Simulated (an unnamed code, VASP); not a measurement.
# MgGa15N16: VASP beside the unnamed code, part 2 of 2

One calculation is typed for both programs; each brings its own data sets and cutoff. How far apart do they land?  The structure shown is the end of the VASP relaxation below.

VASP 6.6.1 and the unnamed code.

So far: The structure; VASP: relaxation, PBEsol.

**3. The unnamed code: single point, PBEsol**

Level of this step: the unnamed code beside VASP: Kohn-Sham DFT, plane waves, PBEsol (unnamed code).

The unnamed code runs on its default PAW (the set named soft_2) files.

The same cell, functional, mesh and smearing now go to the unnamed code, which takes its cutoff from its data sets.

File input.yaml:

```yaml
crystal:
  lattice:
    - [6.4346213, 0.0, 0.0]
    - [-3.21731065, 5.57254551, 0.0]
    - [0.0, 0.0, 10.4725957]
  atoms:
    - { symbol: Mg, position: [0.33304336, 0.1664665, 0.25031461] }
    - { symbol: Ga, position: [0.33302832, 0.16626034, 0.74933199] }
    - { symbol: Ga, position: [0.32822099, 0.66407424, 0.24718581] }
    - { symbol: Ga, position: [0.33339913, 0.66653106, 0.74975759] }
    - { symbol: Ga, position: [0.83554171, 0.1714518, 0.24725833] }
    - { symbol: Ga, position: [0.83282946, 0.16601242, 0.74987947] }
    - { symbol: Ga, position: [0.83554115, 0.66415911, 0.24729047] }
    - { symbol: Ga, position: [0.83290517, 0.66648673, 0.74978116] }
    - { symbol: Ga, position: [0.16696534, 0.33199102, 0.4993779] }
    - { symbol: Ga, position: [0.16606018, 0.33376374, 0.0016311] }
    - { symbol: Ga, position: [0.16693, 0.83474858, 0.49925644] }
    - { symbol: Ga, position: [0.16608273, 0.83225052, 0.00164164] }
    - { symbol: Ga, position: [0.66418043, 0.33200018, 0.49938884] }
    - { symbol: Ga, position: [0.66767027, 0.33387715, 0.00165921] }
    - { symbol: Ga, position: [0.66606765, 0.8330422, 0.49724924] }
    - { symbol: Ga, position: [0.66653793, 0.83325059, 0.00129694] }
    - { symbol: "N", position: [0.33272136, 0.16627648, 0.44574633] }
    - { symbol: "N", position: [0.33323298, 0.16648678, 0.93725308] }
    - { symbol: "N", position: [0.33204047, 0.6658998, 0.43785902] }
    - { symbol: "N", position: [0.33446703, 0.66718924, 0.93693783] }
    - { symbol: "N", position: [0.83312774, 0.16700475, 0.43789778] }
    - { symbol: "N", position: [0.83261536, 0.16533776, 0.93702593] }
    - { symbol: "N", position: [0.8330421, 0.66587863, 0.43791265] }
    - { symbol: "N", position: [0.83255055, 0.66716982, 0.93693118] }
    - { symbol: "N", position: [0.16327977, 0.33630172, 0.18617673] }
    - { symbol: "N", position: [0.16570273, 0.33358392, 0.68893785] }
    - { symbol: "N", position: [0.16320404, 0.8268181, 0.18617611] }
    - { symbol: "N", position: [0.16570527, 0.83165112, 0.68881687] }
    - { symbol: "N", position: [0.67274718, 0.3364778, 0.18623361] }
    - { symbol: "N", position: [0.6676362, 0.3336137, 0.68888561] }
    - { symbol: "N", position: [0.66642917, 0.83324346, 0.18908725] }
    - { symbol: "N", position: [0.66637053, 0.83303202, 0.68651246] }
total_charge: -1
hamiltonian:
  xc: pbesol
  pseudopotentials: { kind: paw }
kpoints:
  mp_grid: { grid: [2, 2, 1] }
scf:
  occupations: { method: gaussian, width: 0.05 }
  n_extra_bands: 12
output:
  forces: true
  eigenvalues: true
  write_density: true
  write_potential: true
  elf: true
  volumetric_format: npy
```

Launch:

```console
$ dft run input.yaml --threads 8 --pin off --max-ram 18432MiB --backend cpu --events-out ev --progress --plain --runs-dir out
```

Numbers of over 12 decimals in the logs are rounded to 6 here.

The log of the run:

```text
scf.n_extra_bands = 12 over 143 filled bands (N_el = 286.0): the run solves 155 bands
Engine: dft, aarch64-unknown-linux-gnu
Pseudopotentials: kind: paw
Pseudopotential: Mg, paw, valence charge 10, recommended cutoff 420 eV (normal), Mg.paw
Pseudopotential: Ga, paw, valence charge 13, recommended cutoff 420 eV (normal), Ga.paw
Pseudopotential: N, paw, valence charge 5, recommended cutoff 420 eV (normal), N.paw
Functional definition: PBEsol
  exchange = pbesol_x
  correlation = pbesol_c
Crystal: 32 atoms, lattice volume = 375.518 Å³
Basis set: ecut = 420 eV, 7415 PW (Γ), exchange–correlation on 90×90×144 points (8 copies of the dense FFT grid, shifted against one another)
Bands: 155, of which v1, the nominal top of the filled ones, is band 143 counted from 1 (142 counted from 0)
Symmetry: 1 space group operations
Space group: P1 (ITA 1), of the structure as read, at distance tolerance 7.2e-5 Å
k-points: 4
Non-local potential: Mg, projectors of the file, l = 0: 3, l = 1: 2, l = 2: 1
Non-local potential: Ga, projectors of the file, l = 0: 2, l = 1: 2, l = 2: 3, l = 3: 1
Non-local potential: N, projectors of the file, l = 0: 2, l = 1: 2, l = 2: 1
PAW form: soft (Blöchl's): semilocal exchange-correlation on the pseudo side does not see the compensation charge
PAW frozen core: Mg, regenerated for the run's functional, and the local potential with it (the file was generated under x = pbe(κ = 0.804, μ = 0.219515), c = pbe(β = 0.066725))
PAW frozen core: Ga, regenerated for the run's functional, and the local potential with it (the file was generated under x = pbe(κ = 0.804, μ = 0.219515), c = pbe(β = 0.066725))
PAW frozen core: N, regenerated for the run's functional, and the local potential with it (the file was generated under x = pbe(κ = 0.804, μ = 0.219515), c = pbe(β = 0.066725))
PAW one-centre angular grid: Mg, 110 points (default); XC on 64 Gauss nodes
PAW one-centre angular grid: Ga, 590 points (default); XC on 64 Gauss nodes
PAW one-centre angular grid: N, 110 points (default); XC on 64 Gauss nodes
Initial density: superposition of atomic densities (neutral atoms scaled as one to the charged cell's electrons: chi_scale 0, normalization atom), corrected by the library's trained network
Initial wavefunctions: pseudopotential atomic-orbital guess
Functional: x = pbesol(κ = 0.804, μ = 0.123457), c = pbesol(β = 0.046)
SCF iter   1: F=—  HF=-64123.906879 eV  |F-HF|=—  |Δ(HF+E_count)|=         —  Δρ=2.11e-2  dr2=9.76e-1  ethr=1.77e-3  ⟨swp⟩=6.0  Hψ=2602  notcnv=0
preconditioner: auto → Resta (q_TF=auto, 2.607 Å⁻¹)  ε∞=6.0  [insulator: Δε(μ)=1.480 eV  Ē_g=14.359 eV  σ=0.050 eV  W_gap=1.00  n_scr=110 (ndim 8)  ℏωp=31.9 eV  f_vac=0.010  D(μ)=0.00/eV (n_scr^D=0)  ε∞_Penn≈6.0]
SCF iter   2: F=—  HF=-64123.551525 eV  |F-HF|=—  |Δ(HF+E_count)|=   3.55e-1  Δρ=5.81e-3  dr2=1.00e-1  ethr=3.41e-4  ⟨swp⟩=2.0  Hψ=1283  notcnv=0  defer=21
SCF iter   3: F=—  HF=-64123.503917 eV  |F-HF|=—  |Δ(HF+E_count)|=   4.76e-2  Δρ=2.70e-3  dr2=2.80e-2  ethr=3.51e-5  ⟨swp⟩=2.0  Hψ=1080  notcnv=0  defer=21
SCF iter   4: F=—  HF=-64123.497873 eV  |F-HF|=—  |Δ(HF+E_count)|=   6.04e-3  Δρ=8.90e-4  dr2=2.95e-3  ethr=9.77e-6  ⟨swp⟩=2.0  Hψ=1066  notcnv=0  defer=21
SCF iter   5: F=—  HF=-64123.499303 eV  |F-HF|=—  |Δ(HF+E_count)|=   1.43e-3  Δρ=4.61e-4  dr2=4.95e-4  ethr=1.03e-6  ⟨swp⟩=2.0  Hψ=1120  notcnv=0  defer=21
SCF iter   6: F=—  HF=-64123.499440 eV  |F-HF|=—  |Δ(HF+E_count)|=   1.38e-4  Δρ=9.19e-5  dr2=3.53e-5  ethr=1.73e-7  ⟨swp⟩=2.0  Hψ=1091  notcnv=0  defer=21
SCF iter   7: F=—  HF=-64123.499359 eV  |F-HF|=—  |Δ(HF+E_count)|=   8.17e-5  Δρ=5.30e-5  dr2=1.09e-5  ethr=1.23e-8  ⟨swp⟩=2.0  Hψ=1174  notcnv=0  defer=21
SCF iter   8: F=—  HF=-64123.499360 eV  |F-HF|=—  |Δ(HF+E_count)|=   1.68e-6  Δρ=1.28e-5  dr2=5.67e-7  ethr=3.79e-9  ⟨swp⟩=2.0  Hψ=1107  notcnv=0  defer=21
SCF iter   9: F=-64123.499360 eV  HF=-64123.499360 eV  |F-HF|=1.86e-8  |Δ(HF+E_count)|=   7.50e-8  Δρ=4.10e-6  dr2=5.76e-8  ethr=3.50e-11  ⟨swp⟩=13.5  Hψ=5113  notcnv=0
SCF 1 converged in 9 iterations: F = -64123.499360 eV  dr2 = 5.76e-8
  greatest PAW one-centre occupation: 1.000 electrons in one spin orbital (limit 2), on the Mg atom at site 0 (counted from 0), in its partial waves of l = 0
SCF converged after 9 iterations
Free energy (F): -64123.499360 eV
Harris-Foulkes:  -64123.499360 eV  (|F-HF|=1.86e-8)
Internal energy: -64123.499360 eV  (E = F + TS)
E sigma→0 (E₀):  -64123.499360 eV
Fermi energy:    9.992812 eV
--- Per-component energies (eV) ---
  E_band       = -529.459497
  E_kinetic    = 3909.763345
  E_local      = -31422.474441  (includes V_loc(G=0)·N_el)
  E_nonlocal   = 7276.136407
  E_hartree    = 14220.255819
  E_xc         = -2008.685030
  E_vxc        = -2127.885428  (∫ρ·V_xc dr)
  E_paw        = -31545.145837  (= ΣΔE_a)
  E_vpaw       = -6605.511489  (= ΣTr[D̂ρ^β])
  E_aug_tail   = 0.001080  (compensation charges beyond the density's cutoff)
  E_ewald      = -24566.803815
  E_core_change = 13.453111  (= ΣΔE_core)
  E_smearing   = -0.000000  (= −TS)
  E_closure    = -0.000000  (closes the sum)
  E_deformation_potential = -17.362735  (in the stress; not in F)
  Σ components = -64123.499360   (vs F -64123.499360, Δ=0.00e0)
--- Forces (eV/Å), atoms counted from 1 ---
  atom   1  Mg     0.00214644     0.00191197    -0.00599495
  atom   2  Ga    -0.00275809     0.00148682     0.00748050
  atom   3  Ga    -0.06751668    -0.04240233    -0.07899041
  atom   4  Ga    -0.01409307    -0.01077703     0.03922182
  atom   5  Ga    -0.00401513     0.07682409    -0.08780481
  atom   6  Ga     0.00483222     0.01583872     0.03089171
  atom   7  Ga     0.06163417    -0.04297912    -0.08719954
  atom   8  Ga     0.00904846    -0.00434295     0.03476817
  atom   9  Ga     0.06493678    -0.03063894    -0.01730097
  atom  10  Ga    -0.00278126     0.00024526     0.12137285
  atom  11  Ga     0.00713370     0.07106170    -0.01046665
  atom  12  Ga    -0.00448354    -0.01265111     0.11921123
  atom  13  Ga    -0.05519144    -0.03449850    -0.02343544
  atom  14  Ga     0.00096930    -0.00488042     0.12561471
  atom  15  Ga     0.00567018    -0.00629267    -0.02576809
  atom  16  Ga     0.00032322    -0.00235471    -0.00889901
  atom  17  N      0.00188435    -0.00013214     0.33477411
  atom  18  N     -0.00230723     0.00555646    -0.01084552
  atom  19  N      0.00826068     0.00676282     0.02936877
  atom  20  N      0.00556209     0.00289968    -0.02729741
  atom  21  N     -0.00180281    -0.00432278     0.02782993
  atom  22  N     -0.00332883    -0.00920947    -0.03320585
  atom  23  N     -0.00849220     0.00998808     0.02779370
  atom  24  N     -0.00438439     0.00840976    -0.02674716
  atom  25  N     -0.32974390     0.19109213    -0.14501298
  atom  26  N     -0.01521545     0.00934155     0.00689071
  atom  27  N      0.00375260    -0.37392509    -0.14275454
  atom  28  N     -0.00217855    -0.01109795     0.01334189
  atom  29  N      0.33076536     0.18115369    -0.14944364
  atom  30  N      0.00963495     0.00748951     0.01267970
  atom  31  N      0.00103607     0.00008767    -0.06683804
  atom  32  N      0.00070248     0.00035586     0.01669617
  max |Σ_I F_I| component: 6.90e-5 eV/Å
--- Band table (eV) ---
  k-point 0: bands = [... 139 lower, 8.6974, 9.0337, 9.2296, 9.2298, 10.7548, 12.8619, 12.9734, 13.1115, ... 8 higher]
  k-point 1: bands = [... 139 lower, 8.3746, 8.5121, 8.5369, 8.9559, 13.0510, 13.1799, 13.9706, 14.0016, ... 8 higher]
  k-point 2: bands = [... 139 lower, 8.3741, 8.5124, 8.5371, 8.9552, 13.0510, 13.1793, 13.9709, 14.0019, ... 8 higher]
  k-point 3: bands = [... 139 lower, 8.3746, 8.5119, 8.5369, 8.9557, 13.0509, 13.1793, 13.9702, 14.0013, ... 8 higher]
```

Run time: 4.6 s. Hardware: 8 threads of Arm Neoverse V2, shared host; peak memory 1.4 GiB.

**4. Side by side**

Known differences besides the PAW data sets themselves: the data sets hold 286 valence electrons in the unnamed code (default PAW (the set named soft_2) files) and 128 in VASP; the cutoff is 420 eV in the unnamed code and 400 eV in VASP (PREC = Normal, projectors in real space); the unnamed code makes its cores anew for this functional, VASP keeps those of its PBE data sets; VASP leaves aspherical gradient terms in its spheres out (LASPH is not set), the unnamed code keeps them. Total energies have different zeros and are not compared.

Compared:

```csv
quantity,unnamed code,VASP,difference
gap on the k mesh (eV),1.525,1.566,-0.041
```

At this near-relaxed geometry the largest component of a force difference is 375 meV/Å.

**5. What moves the difference**

The difference is large enough to ask for its cause, so further runs change the set-up of one program at a time, as the table lists.

```
                                                           run  r.m.s. force difference (meV/Å)
                                                      as above                               86
cores kept as stored, as VASP does, whose cores stay as stored                               86
                     unnamed's larger PAW set (cutoff 1300 eV)                               86
                   norm-conserving potentials (cutoff 1143 eV)                               89
```

Wall times of the further runs, in the table's order: the unnamed code 3.3 s, the unnamed code 39 s and the unnamed code 10 s, on 8 threads of Arm Neoverse V2, shared host.

**6. Outcome**

| Quantity | Value |
| --- | --- |
| r.m.s. force difference (single point, PBEsol) | 86 meV/Å |
| difference in gap on the k mesh (single point, PBEsol) | -0.041 eV |

What this shows: The r.m.s. force difference is 86 meV/Å (single point, PBEsol), beyond the 12 meV/Å picked in this series as the mark of a large difference. For single point, PBEsol: no further run halves the r.m.s. force difference; only the unnamed code's side was varied, and the unnamed code's runs with other potentials lie closer to each other than to VASP, which for this quantity points to VASP's side; this was not tested here. Differences of this kind measure data sets and numerical settings, not the functional's error against experiment.

[Lines on the potential files, build, host, timing and source positions are cut from VASP's logs without a mark.]

[Logs are printed without paths, hosts, clocks, repeated set-up lines and the standing remarks that a program may print on its own settings, such as how far it seeks lower states.]

[Hosts, paths, dates, database ids (printed as entryN), source tags and the programs' standing remarks are cut or masked in the printed files.]
